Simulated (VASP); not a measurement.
# CdAu (P-6m2) in VASP: notebook

CdAu is run at these levels: PBEsol; tasks: single point.

Everything below comes from runs of VASP 6.6.1. Logs are shortened: lines on timing, memory, paths and dates and some standing lists are left out, and cuts for length are marked.

## (1) The cell of the first run

The structure is hexagonal, space group P-6m2 (No. 187). Conventional cell: a = 3.079 Å, b = 3.079 Å, c = 4.479 Å, α = 90.00°, β = 90.00°, γ = 120.00°. Cd (site symmetry -6m2) has 6 Au at 2.86 Å and 6 Cd at 3.08 Å within 3.8 Å. Within 3.8 Å of Au (site symmetry -6m2) lie 6 Cd at 2.86 Å and 6 Au at 3.08 Å.

## (2) Single point, PBEsol

Contents of INCAR:

```
  ALGO = Fast
  EDIFF = 1E-6
  ENCUT = 520
  GGA = PS
  ISIF = 2
  ISMEAR = 0
  LASPH = T
  LCHARG = T
  LELF = T
  LREAL = F
  LVHAR = T
  LWAVE = F
  NBANDS = 18
  NELM = 100
  PREC = Accurate
  SIGMA = 0.15
```

Contents of KPOINTS:

```
k-points
0
Gamma
  18 18 10
```

Contents of POSCAR:

```
CdAu
1.0
    3.0793000000      0.0000000000      0.0000000000
   -1.5396500000      2.6667520259      0.0000000000
    0.0000000000      0.0000000000      4.4788000000
Cd Au
1 1
Direct
    0.0000000000      0.0000000000      0.0000000000
    0.3333333333      0.6666666667      0.5000000000
```

Potentials or basis: VASP PAW PBE potentials, release 64 (Cd, Au).

Launch:

```bash
cat potpaw_PBE.64/Cd/POTCAR potpaw_PBE.64/Au/POTCAR > POTCAR
mpirun -np 1 vasp_std > vasp.out
```

OUTCAR:

```text
EDIFF = 1E-6
   ENCUT = 520
   GGA = PS
   ISIF = 2
   ISMEAR = 0
   LASPH = T
   LREAL = F
   NELM = 100
   PREC = Accurate

 ion  position               nearest neighbor table
   1  0.000  0.000  0.000-   2 2.86   2 2.86   2 2.86   2 2.86   2 2.86   2 2.86
   2  0.333  0.667  0.500-   1 2.86   1 2.86   1 2.86   1 2.86   1 2.86   1 2.86

  LATTYP: Found a hexagonal cell.
 ALAT       =     3.0793000000
 C/A-ratio  =     1.4544864092

  Lattice vectors:

 A1 = (   3.0793000000,   0.0000000000,   0.0000000000)
 A2 = (  -1.5396500000,   2.6667520259,   0.0000000000)
 A3 = (   0.0000000000,   0.0000000000,   4.4788000000)

Analysis of symmetry for initial positions (statically):
=====================================================================
 Subroutine PRICEL returns:
 Original cell was already a primitive cell.

 Routine SETGRP: Setting up the symmetry group for a
 hexagonal supercell.

 Subroutine GETGRP returns: Found 12 space group operations
 (whereof 12 operations were pure point group operations)
 out of a pool of 24 trial point group operations.

The static configuration has the point symmetry D_3h.

Analysis of symmetry for dynamics (positions and initial velocities):
=====================================================================
 Subroutine PRICEL returns:
 Original cell was already a primitive cell.

 Routine SETGRP: Setting up the symmetry group for a
 hexagonal supercell.

 Subroutine GETGRP returns: Found 12 space group operations
 (whereof 12 operations were pure point group operations)
 out of a pool of 24 trial point group operations.

The dynamic configuration has the point symmetry D_3h.

 Subroutine INISYM returns: Found 12 space group operations
 (whereof 12 operations are pure point group operations),
 and found     1 'primitive' translations

----------------------------------------------------------------------------------------

                                     Primitive cell

  volume of cell :      36.7787

  direct lattice vectors                    reciprocal lattice vectors
     3.079300000  0.000000000  0.000000000     0.324749131  0.187493998  0.000000000
    -1.539650000  2.666752026  0.000000000     0.000000000  0.374987997  0.000000000
     0.000000000  0.000000000  4.478800000     0.000000000  0.000000000  0.223274091

  length of vectors
     3.079300000  3.079300000  4.478800000     0.374987997  0.374987997  0.223274091

  position of ions in fractional coordinates (direct lattice)
     0.000000000  0.000000000  0.000000000
     0.333333333  0.666666667  0.500000000

  ion indices of the primitive-cell ions
   primitive index   ion index
                 1           1
                 2           2

----------------------------------------------------------------------------------------

 KPOINTS: k-points

Automatic generation of k-mesh.
 Grid dimensions read from file:
 generate k-points for:   18   18   10

 Generating k-lattice:

  Cartesian coordinates                     Fractional coordinates (reciprocal lattice)
     0.018041618  0.010416333  0.000000000     0.055555556  0.000000000  0.000000000
     0.000000000  0.020832666  0.000000000     0.000000000  0.055555556  0.000000000
     0.000000000  0.000000000  0.022327409     0.000000000  0.000000000  0.100000000

  Length of vectors
     0.020832666  0.020832666  0.022327409

  Shift w.r.t. Gamma in fractional coordinates (k-lattice)
     0.000000000  0.000000000  0.000000000

 Subroutine IBZKPT returns following result:
 ===========================================

 Found    222 irreducible k-points:

 Following reciprocal coordinates:
            Coordinates               Weight
  0.000000  0.000000  0.000000      1.000000
  0.055556 -0.000000  0.000000      6.000000
  0.111111 -0.000000  0.000000      6.000000
  0.166667 -0.000000  0.000000      6.000000
  0.222222 -0.000000  0.000000      6.000000
  0.277778 -0.000000  0.000000      6.000000
[... 16 lines left out ...]
  0.333333  0.111111  0.000000     12.000000
  0.388889  0.111111  0.000000     12.000000
 [... further k-points ...]
   k-points           NKPTS =    222   k-points in BZ     NKDIM =    222   number of bands    NBANDS=     18
   number of dos      NEDOS =    301   number of ions     NIONS =      2
   total plane-waves  NPLWV =  20736
   dimension x,y,z NGX =    24 NGY =   24 NGZ =   36
   dimension x,y,z NGXF=    48 NGYF=   48 NGZF=   72
   ions per type =               1   1
   NGX,Y,Z   is equivalent  to a cutoff of  12.96, 12.96, 13.36 a.u.
   NGXF,Y,Z  is equivalent  to a cutoff of  25.91, 25.91, 26.73 a.u.
 SYSTEM =  unknown system
   PREC   = accura    normal or accurate (medium, high low for compatibility)
   ISTART =      0    job   : 0-new  1-cont  2-samecut
   ICHARG =      2    charge: 1-file 2-atom 10-const
   ISPIN  =      1    spin polarized calculation?
   LNONCOLLINEAR =      F non collinear calculations
   LSORBIT =      F    spin-orbit coupling
   LASPH  =      T    aspherical Exc in radial PAW
   ENCUT  =  520.0 eV  38.22 Ry    6.18 a.u.   5.73  5.73  8.33*2*pi/ulx,y,z
   NELM   =    100;   NELMIN=  2; NELMDL= -5     # of ELM steps
   EDIFF  = 0.1E-05   stopping-criterion for ELM
   LREAL  =      F    real-space projection
   EDIFFG = 0.1E-04   stopping-criterion for IOM
   NSW    =      0    number of steps for IOM
   IBRION =     -1    ionic relax: 0-MD 1-quasi-New 2-CG
   NFREE  =      0    steps in history (QN), initial steepest desc. (CG)
   ISIF   =      2    stress and relaxation
   ISYM   =      2    0-nonsym 1-usesym 2-fastsym
   POTIM  = 0.5000    time-step for ionic-motion
   TEBEG  =    0.0;   TEEND  =   0.0 temperature during run
   PSTRESS=    0.0 pullay stress
   NELECT =      23.0000    total number of electrons
   NUPDOWN=      -1.0000    fix difference up-down
   EMIN   =  10.00;   EMAX   =-10.00  energy-range for DOS
   EFERMI =   0.00;   METHOD = LEGACY
   ISMEAR =     0;   SIGMA  =   0.15  broadening in eV -4-tet -1-fermi 0-gaus
   EFERMI_NEDOS =   21; number of points for ismear=-14 and -15
   IALGO  =     68    algorithm
   IMIX   =      4    mixing-type and parameters
     AMIX     =   0.40;   BMIX     =  1.00
     AMIX_MAG =   1.60;   BMIX_MAG =  1.00
  volume/ion in A,a.u.               =      18.39       124.10
  Fermi-wavevector in a.u.,A,eV,Ry     =   1.399970  2.645559 26.666269  1.959916
  Thomas-Fermi vector in A             =   2.522977
   LORBIT       =      0    0 simple, 1 ext, 2 COOP (PROOUT), +10 PAW based schemes
   GGA     = PS    functional components
   LHFCALC =     F    Hartree Fock is set to
   AEXX    =    0.0000 exact exchange contribution
   IVDW    =     0    specifies the selected vdW correction
   LEPSILON=     F    determine dielectric tensor
   LRPA    =     F    only Hartree local field effects (RPA)
 non-spin polarized calculation
 RMM-DIIS sequential band-by-band and
 Gauss-broadening in eV      SIGMA  =   0.15
  energy-cutoff  :      520.00
  volume of cell :       36.78
 maximum number of plane-waves:      1008
 NGX is ok and might be reduce to    24
   NGX = 11   NGY = 11   NGZ = 17

 number of electron      23.0000006 magnetization

 Free energy of the ion-electron system (eV)
  ---------------------------------------------------
  ext. energy  EPLUGINS =         0.00000000
  ---------------------------------------------------
  free energy    TOTEN  =        -5.34867051 eV

  energy without entropy =       -5.34209278  energy(sigma->0) =       -5.34538164

 E-fermi :   6.0166     XC(G=0): -12.2576

 val. band max:        6.0148549153   @ k =   0.3889   0.2222   0.5000
 cond. band min:       6.0349953910   @ k =   0.3889   0.1667   0.2000
 fundamental gap:      0.0201404757
 Fermi energy:         6.0166034469

 k-point     1 :       0.0000    0.0000    0.0000
  band No.  band energies     occupation
      1      -3.6472      2.00000
      2      -3.4775      2.00000
      3      -2.9616      2.00000
      4      -2.9616      2.00000
      5      -2.5134      2.00000
      6      -2.5134      2.00000
[... 10 lines left out ...]
     17      21.8633      0.00000
     18      22.5033      0.00000

 k-point     2 :       0.0556   -0.0000    0.0000
  band No.  band energies     occupation
      1      -3.5768      2.00000
      2      -3.4509      2.00000
      3      -2.9725      2.00000
      4      -2.9374      2.00000
      5      -2.5370      2.00000
      6      -2.5214      2.00000
[... 10 lines left out ...]
     17      22.0308      0.00000
     18      23.1067      0.00000

 k-point     3 :       0.1111   -0.0000    0.0000
  band No.  band energies     occupation
      1      -3.4249      2.00000
      2      -3.3430      2.00000
      3      -2.9777      2.00000
      4      -2.8670      2.00000
      5      -2.6046      2.00000
      6      -2.5441      2.00000
[... 10 lines left out ...]
     17      22.4022      0.00000
     18      22.9702      0.00000

 k-point     4 :       0.1667   -0.0000    0.0000
  band No.  band energies     occupation
      1      -3.3366      2.00000
      2      -3.2101      2.00000
      3      -2.7863      2.00000
      4      -2.7571      2.00000
      5      -2.7077      2.00000
      6      -2.5788      2.00000
[... 375 lines left out ...]
      4      -2.7460      2.00000
      5      -2.4564      2.00000
      6      -0.6708      2.00000
[... 10 lines left out ...]
     17      18.0937      0.00000
     18      20.1725      0.00000

 k-point    23 :       0.3333    0.1111    0.0000
  band No.  band energies     occupation
      1      -3.4846      2.00000
      2      -3.1830      2.00000
      3      -2.8655      2.00000
      4      -2.7816      2.00000
      5      -2.3434      2.00000
      6      -0.0679      2.00000
[... 10 lines left out ...]
     17      17.0057      0.00000
     18      19.6933      0.00000

 k-point    24 :       0.3889    0.1111    0.0000
  band No.  band energies     occupation
      1      -3.5319      2.00000
      2      -3.2403      2.00000
      3      -2.8160      2.00000
      4      -2.8044      2.00000
      5      -2.2689      2.00000
      6       0.2536      2.00000
[... 10 lines left out ...]
     17      16.0874      0.00000
     18      19.4090      0.00000

 [... further k-points ...]

------------------------ aborting loop because EDIFF is reached ----------------------------------------

  FORCE on cell =-STRESS in cart. coord.  units (eV):
  Direction    XX          YY          ZZ          XY          YZ          ZX
  --------------------------------------------------------------------------------------
  -------------------------------------------------------------------------------------
  Total        0.0368703      0.0368703      0.4098870      0.0000000     -0.0000000      0.0000000
  in kB        1.6061664      1.6061664     17.8557613      0.0000000     -0.0000000      0.0000000
  external PRESSURE =       7.0226980 kB  Pullay stress =       0.0000000 kB

 VOLUME and BASIS-vectors are now :
 -----------------------------------------------------------------------------
  energy-cutoff  :      520.00
  volume of cell :       36.78
      direct lattice vectors                 reciprocal lattice vectors
     3.079300000  0.000000000  0.000000000     0.324749131  0.187493998  0.000000000
    -1.539650000  2.666752026  0.000000000     0.000000000  0.374987997  0.000000000
     0.000000000  0.000000000  4.478800000     0.000000000  0.000000000  0.223274091

 POSITION                                       TOTAL-FORCE (eV/Angst)
 -----------------------------------------------------------------------------------
      0.00000      0.00000      0.00000        -0.000000      0.000000      0.000000
     -0.00000      1.77783      2.23940         0.000000      0.000000      0.000000
 -----------------------------------------------------------------------------------
    total drift:                               -0.000000      0.000000     -0.000000

  FREE ENERGIE OF THE ION-ELECTRON SYSTEM (eV)
  ---------------------------------------------------
  free  energy   TOTEN  =        -5.3486705092 eV

  energy  without entropy=       -5.3420927784  energy(sigma->0) =       -5.34538164
```

It took 36 s on 1 thread of Intel Xeon 6975P-C (Granite Rapids), shared host; peak memory 0.27 GiB.

Results:

- Free energy: -5.3487 eV
- Pressure: 0.7 GPa
- Band gap on the k mesh: zero (an odd number of electrons rules out a gap without spin polarisation)

Caveat: the PAW data sets were made with another functional, which shifts forces and pressure a little; spin-orbit coupling is left out, which moves the levels of the heavy elements.

## (3) Single point, PBEsol

This run uses another cell than the first one, of 18.45 Å³/atom.

Contents of INCAR:

```
SYSTEM = CdAu
  PREC = Accurate
  ENCUT = 520
  EDIFF = 1E-7
  ISMEAR = 0
  SIGMA = 0.15
  LREAL = .FALSE.
  LASPH = .TRUE.
  NELM = 60
  ALGO = Fast
  ISIF = 2
  LWAVE = .FALSE.
  LCHARG = .FALSE.
  GGA = PS
  NBANDS = 18
```

Contents of KPOINTS:

```
Automatic mesh
0
G
  18 18 10
  0 0 0
```

Contents of POSCAR:

```
CdAu
1.0
    2.9279000000      0.0000000000      0.0000000000
   -1.4639500000      2.5356357797      0.0000000000
    0.0000000000      0.0000000000      4.9697000000
Cd Au
1 1
Direct
    0.0000000000      0.0000000000      0.0000000000
    0.3333333333      0.6666666667      0.5000000000
```

Potentials or basis: VASP PAW PBE potentials, release 64 (Cd, Au).

Launch:

```bash
cat potpaw_PBE.64/Cd/POTCAR potpaw_PBE.64/Au/POTCAR > POTCAR
mpirun -np 1 vasp_std > vasp.out
```

Wall time 45 s (1 thread of Intel Xeon 6975P-C (Granite Rapids), shared host); peak memory 0.28 GiB.

It converged, with:

```
Free energy            : -5.3014 eV
Pressure               : -1.3 GPa
Band gap on the k mesh : zero (an odd number of electrons rules out a gap without spin polarisation)
```

Stress tensor (GPa, compression positive):
```
 0.77  0.00  0.00
 0.00  0.77  0.00
 0.00  0.00 -5.32
```

Levels at points of the mesh, in eV from the Fermi level:
| k point | band 8 | band 9 | band 10 | band 11 | band 12 | band 13 | band 14 | band 15 | band 16 | band 17 |
| --- | --- | --- | --- | --- | --- | --- | --- | --- | --- | --- |
| (0.00, 0.00, 0.00) | -4.50 | -4.50 | -3.18 | -3.18 | -2.21 | 0.32 | 14.24 | 14.94 | 16.01 | 16.01 |
| (0.50, 0.00, 0.00) | -4.74 | -3.49 | -2.15 | -1.84 | 0.02 | 4.17 | 4.87 | 5.66 | 8.61 | 8.81 |
| (0.00, 0.00, 0.50) | -5.20 | -4.45 | -4.45 | -3.20 | -3.20 | 7.49 | 8.38 | 14.39 | 14.85 | 16.27 |
| (0.50, 0.00, 0.50) | -3.71 | -3.70 | -2.15 | -1.51 | -0.38 | 1.74 | 2.24 | 11.02 | 11.10 | 11.67 |

Caveat: the PAW data sets were made with another functional, which shifts forces and pressure a little; spin-orbit coupling is left out, which moves the levels of the heavy elements.

(Part 1 of 2 ends here.)
